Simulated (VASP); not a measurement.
# MnZn (Pm-3m) in VASP: further runs, part 2 of 2

VASP 6.6.1. The steps go on from the part before.

### 4 Single point, PBEsol, collinear spin, ferromagnetic start

This run uses another cell than the first one, of 11.91 Å³/atom.

The input, INCAR:

```
PREC = Accurate ; ENCUT = 520
EDIFF = 1E-6 ; ISMEAR = 0
SIGMA = 0.1 ; LREAL = F
LASPH = T ; NELM = 150
ALGO = Normal ; ISIF = 2
LWAVE = F ; LCHARG = F
ISPIN = 2 ; MAGMOM = 2.94 0
LORBIT = 11 ; LMAXMIX = 4
GGA = PS ; NBANDS = 24
```

The input, KPOINTS:

```
regular mesh
0
Gamma
  14 14 14
```

The input, POSCAR:

```
MnZn
1.0
    2.8772014772      0.0000000000      0.0000000000
    0.0000000000      2.8772014772      0.0000000000
    0.0000000000      0.0000000000      2.8772014772
Mn Zn
1 1
Direct
    0.0000000000      0.0000000000      0.0000000000
    0.5000000000      0.5000000000      0.5000000000
```

Potentials or basis: VASP PAW PBE potentials, release 64 (Mn_pv, Zn).

Command:

```console
cat potpaw_PBE.64/Mn_pv/POTCAR potpaw_PBE.64/Zn/POTCAR > POTCAR
mpirun -np 1 vasp_std > vasp.out
```

OUTCAR:

```text
PREC = Accurate
   ENCUT = 520
   EDIFF = 1E-6
   ISMEAR = 0
   LREAL = F
   LASPH = T
   NELM = 150
   ISIF = 2
   ISPIN = 2
   LORBIT = 11
   GGA = PS

 ion  position               nearest neighbor table
   1  0.000  0.000  0.000-   2 2.49   2 2.49   2 2.49   2 2.49   2 2.49   2 2.49   2 2.49   2 2.49

   2  0.500  0.500  0.500-   1 2.49   1 2.49   1 2.49   1 2.49   1 2.49   1 2.49   1 2.49   1 2.49

  LATTYP: Found a simple cubic cell.
 ALAT       =     2.8772014772

  Lattice vectors:

 A1 = (   2.8772014772,   0.0000000000,   0.0000000000)
 A2 = (   0.0000000000,   2.8772014772,   0.0000000000)
 A3 = (   0.0000000000,   0.0000000000,   2.8772014772)

Analysis of symmetry for initial positions (statically):
=====================================================================
 Subroutine PRICEL returns:
 Original cell was already a primitive cell.

 Routine SETGRP: Setting up the symmetry group for a
 simple cubic supercell.

 Subroutine GETGRP returns: Found 48 space group operations
 (whereof 48 operations were pure point group operations)
 out of a pool of 48 trial point group operations.

The static configuration has the point symmetry O_h .

Analysis of symmetry for dynamics (positions and initial velocities):
=====================================================================
 Subroutine PRICEL returns:
 Original cell was already a primitive cell.

 Routine SETGRP: Setting up the symmetry group for a
 simple cubic supercell.

 Subroutine GETGRP returns: Found 48 space group operations
 (whereof 48 operations were pure point group operations)
 out of a pool of 48 trial point group operations.

The dynamic configuration has the point symmetry O_h .

Analysis of structural, dynamic, and magnetic symmetry:
=====================================================================
 Subroutine PRICEL returns:
 Original cell was already a primitive cell.

 Routine SETGRP: Setting up the symmetry group for a
 simple cubic supercell.

 Subroutine GETGRP returns: Found 48 space group operations
 (whereof 48 operations were pure point group operations)
 out of a pool of 48 trial point group operations.

The overall configuration has the point symmetry O_h .

 Subroutine INISYM returns: Found 48 space group operations
 (whereof 48 operations are pure point group operations),
 and found     1 'primitive' translations

----------------------------------------------------------------------------------------

                                     Primitive cell

  volume of cell :      23.8183

  direct lattice vectors                    reciprocal lattice vectors
     2.877201477  0.000000000  0.000000000     0.347559949  0.000000000  0.000000000
     0.000000000  2.877201477  0.000000000     0.000000000  0.347559949  0.000000000
     0.000000000  0.000000000  2.877201477     0.000000000  0.000000000  0.347559949

  length of vectors
     2.877201477  2.877201477  2.877201477     0.347559949  0.347559949  0.347559949

  position of ions in fractional coordinates (direct lattice)
     0.000000000  0.000000000  0.000000000
     0.500000000  0.500000000  0.500000000

  ion indices of the primitive-cell ions
   primitive index   ion index
                 1           1
[... 60 lines left out ...]
   ions per type =               1   1
   NGX,Y,Z   is equivalent  to a cutoff of  13.87, 13.87, 13.87 a.u.
   NGXF,Y,Z  is equivalent  to a cutoff of  27.73, 27.73, 27.73 a.u.
 SYSTEM =  unknown system
   PREC   = accura    normal or accurate (medium, high low for compatibility)
   ISTART =      0    job   : 0-new  1-cont  2-samecut
   ICHARG =      2    charge: 1-file 2-atom 10-const
   ISPIN  =      2    spin polarized calculation?
   LNONCOLLINEAR =      F non collinear calculations
   LSORBIT =      F    spin-orbit coupling
   LASPH  =      T    aspherical Exc in radial PAW
   ENCUT  =  520.0 eV  38.22 Ry    6.18 a.u.   5.35  5.35  5.35*2*pi/ulx,y,z
   NELM   =    150;   NELMIN=  2; NELMDL= -5     # of ELM steps
   EDIFF  = 0.1E-05   stopping-criterion for ELM
   LREAL  =      F    real-space projection
   EDIFFG = 0.1E-04   stopping-criterion for IOM
   NSW    =      0    number of steps for IOM
   IBRION =     -1    ionic relax: 0-MD 1-quasi-New 2-CG
   NFREE  =      0    steps in history (QN), initial steepest desc. (CG)
   ISIF   =      2    stress and relaxation
   ISYM   =      2    0-nonsym 1-usesym 2-fastsym
   POTIM  = 0.5000    time-step for ionic-motion
   TEBEG  =    0.0;   TEEND  =   0.0 temperature during run
   PSTRESS=    0.0 pullay stress
   NELECT =      25.0000    total number of electrons
   NUPDOWN=      -1.0000    fix difference up-down
   EMIN   =  10.00;   EMAX   =-10.00  energy-range for DOS
   EFERMI =   0.00;   METHOD = LEGACY
   ISMEAR =     0;   SIGMA  =   0.10  broadening in eV -4-tet -1-fermi 0-gaus
   EFERMI_NEDOS =   21; number of points for ismear=-14 and -15
   IALGO  =     38    algorithm
   IMIX   =      4    mixing-type and parameters
     AMIX     =   0.40;   BMIX     =  1.00
     AMIX_MAG =   1.60;   BMIX_MAG =  1.00
  volume/ion in A,a.u.               =      11.91        80.37
  Fermi-wavevector in a.u.,A,eV,Ry     =   1.663737  3.144006 37.661189  2.768019
  Thomas-Fermi vector in A             =   2.750402
   LORBIT       =     11    0 simple, 1 ext, 2 COOP (PROOUT), +10 PAW based schemes
   GGA     = PS    functional components
   LHFCALC =     F    Hartree Fock is set to
   AEXX    =    0.0000 exact exchange contribution
   IVDW    =     0    specifies the selected vdW correction
   LEPSILON=     F    determine dielectric tensor
   LRPA    =     F    only Hartree local field effects (RPA)
 spin polarized calculation
 Gauss-broadening in eV      SIGMA  =   0.10
  energy-cutoff  :      520.00
  volume of cell :       23.82
 maximum number of plane-waves:       659
 NGX is ok and might be reduce to    24
   NGX = 11   NGY = 11   NGZ = 11

 number of electron      24.9999980 magnetization       2.6928054

 Free energy of the ion-electron system (eV)
  ---------------------------------------------------
  ext. energy  EPLUGINS =         0.00000000
  ---------------------------------------------------
  free energy    TOTEN  =       -11.01965421 eV

  energy without entropy =      -11.01332266  energy(sigma->0) =      -11.01648843

 E-fermi :   6.7705     XC(G=0): -13.2656

 val. band max:        6.7695108927   @ k =   0.4286   0.3571   0.2143
 cond. band min:       6.7812120869   @ k =   0.5000   0.2857   0.1429
 fundamental gap:      0.0117011942
 Fermi energy:         6.7705472807

 spin component 1

 k-point     1 :       0.0000    0.0000    0.0000
  band No.  band energies     occupation
      1     -42.1297      1.00000
      2     -42.1297      1.00000
      3     -42.1297      1.00000
      4      -3.5550      1.00000
      5      -1.1650      1.00000
      6      -1.1650      1.00000
[... 637 lines left out ...]
     23      29.8457      0.00000
     24      31.0384      0.00000

 [... further k-points ...]

 spin component 2

 k-point     1 :       0.0000    0.0000    0.0000
  band No.  band energies     occupation
      1     -39.3132      1.00000
      2     -39.3132      1.00000
      3     -39.3132      1.00000
      4      -3.3287      1.00000
      5      -1.1189      1.00000
      6      -1.1189      1.00000
[... 637 lines left out ...]
     23      30.3095      0.00000
     24      31.3512      0.00000

 [... further k-points ...]
[... 5 lines left out ...]
  --------------------------------------------------------------------------------------
  -------------------------------------------------------------------------------------
  Total        1.6008505      1.6008505      1.6008505      0.0000000     -0.0000000      0.0000000
  in kB      107.6838428    107.6838428    107.6838428      0.0000000     -0.0000000      0.0000000
  external PRESSURE =     107.6838428 kB  Pullay stress =       0.0000000 kB

 VOLUME and BASIS-vectors are now :
 -----------------------------------------------------------------------------
  energy-cutoff  :      520.00
  volume of cell :       23.82
      direct lattice vectors                 reciprocal lattice vectors
     2.877201477  0.000000000  0.000000000     0.347559949  0.000000000  0.000000000
     0.000000000  2.877201477  0.000000000     0.000000000  0.347559949  0.000000000
     0.000000000  0.000000000  2.877201477     0.000000000  0.000000000  0.347559949

 POSITION                                       TOTAL-FORCE (eV/Angst)
 -----------------------------------------------------------------------------------
      0.00000      0.00000      0.00000         0.000000      0.000000      0.000000
      1.43860      1.43860      1.43860         0.000000      0.000000      0.000000
 -----------------------------------------------------------------------------------
    total drift:                                0.000000      0.000000     -0.000000

  FREE ENERGIE OF THE ION-ELECTRON SYSTEM (eV)
  ---------------------------------------------------
  free  energy   TOTEN  =       -11.0196542074 eV

  energy  without entropy=      -11.0133226573  energy(sigma->0) =      -11.01648843

 total charge

# of ion       s       p       d       tot
------------------------------------------
    1        0.317   6.302   5.147  11.766
    2        0.671   0.670   9.741  11.082
--------------------------------------------------
tot          0.988   6.972  14.889  22.848

 magnetization (x)

# of ion       s       p       d       tot
------------------------------------------
    1        0.009   0.007   2.669   2.685
    2       -0.037  -0.047   0.045  -0.039
--------------------------------------------------
tot         -0.029  -0.040   2.714   2.645
```

OSZICAR:

```text
N       E                     dE             d eps       ncg     rms          rms(c)
DAV:   1     0.176300364210E+03    0.17630E+03   -0.12641E+04 12528   0.154E+03
DAV:   2    -0.343456801100E+01   -0.17973E+03   -0.17111E+03 11872   0.343E+02
DAV:   3    -0.122882520250E+02   -0.88537E+01   -0.88009E+01 13400   0.799E+01
DAV:   4    -0.123565975798E+02   -0.68346E-01   -0.68339E-01 12680   0.711E+00
DAV:   5    -0.123572842081E+02   -0.68663E-03   -0.68662E-03 13480   0.670E-01    0.137E+01
DAV:   6    -0.115531659425E+02    0.80412E+00   -0.14994E+01 12584   0.331E+01    0.933E+00
DAV:   7    -0.110644405820E+02    0.48873E+00   -0.51924E+00 12968   0.253E+01    0.459E+00
DAV:   8    -0.110267639292E+02    0.37677E-01   -0.18304E-01 13048   0.513E+00    0.178E+00
DAV:   9    -0.110197706873E+02    0.69932E-02   -0.19714E-02 13048   0.934E-01    0.560E-01
DAV:  10    -0.110195722196E+02    0.19847E-03   -0.15712E-03 13208   0.627E-01    0.164E-01
DAV:  11    -0.110196488150E+02   -0.76595E-04   -0.61114E-04 16528   0.232E-01    0.489E-02
DAV:  12    -0.110196537147E+02   -0.48997E-05   -0.33139E-05 12472   0.492E-02    0.238E-02
DAV:  13    -0.110196542074E+02   -0.49265E-06   -0.71889E-07  8064   0.624E-03
   1 F= -.11019654E+02 E0= -.11016488E+02  d E =-.633155E-02  mag=     2.6930
```

stdout:

```text
POSCAR found type information on POSCAR MnZn
 POSCAR found :  2 types and       2 ions
 scaLAPACK will be used
 -----------------------------------------------------------------------------
|                                                                             |
|                                                                             |
|     You enforced a specific xc type in the INCAR file but a different       |
|     I HOPE YOU KNOW WHAT YOU ARE DOING!                                     |
|                                                                             |
 -----------------------------------------------------------------------------

 LDA part: xc-table for (Slater+PW92), standard interpolation
 POSCAR, INCAR and KPOINTS ok, starting setup
 FFT: planning ... GRIDC
 FFT: planning ... GRID_SOFT
 FFT: planning ... GRID
 WAVECAR not read
 entering main loop
```

Wall time 38 s (1 thread of Intel Xeon 6975P-C (Granite Rapids), shared host); peak memory 0.22 GiB.

What came out:

| Property | Result |
| --- | --- |
| Free energy | -11.0197 eV |
| Pressure | 10.8 GPa |
| Net moment | 2.69 μB per cell |
| Site moments | Mn +2.69; Zn -0.04 μB |
| Valence electrons inside the program's atomic spheres | Mn 11.77; Zn 11.08 |

Caveat: the PAW data sets were made with another functional, which shifts forces and pressure a little.

### 5 Overview

| task | cell | cutoff (eV) | gap on the mesh (eV) | pressure (GPa) | moment (μB) |
| --- | --- | --- | --- | --- | --- |
| single point | a = 2.937 Å, 2 atoms | 520 | none | 0.6 | 2.78 |
| relaxation of cell and atoms | relaxed from a = 2.936 Å, 2 atoms | 600 | none | 0.0 | 2.78 |
| single point | a = 2.877 Å, 2 atoms | 520 | none | 10.8 | 2.69 |

Alike in all rows: level PBEsol; potentials or basis VASP PAW PBE potentials, release 64 (Mn_pv, Zn); spin collinear, ferromagnetic start; k mesh 14 × 14 × 14; smearing gaussian 0.1 eV.

Caveats: the PAW data sets were made with another functional, which shifts forces and pressure a little.

Absolute energies hang on the potentials; compare differences alone.
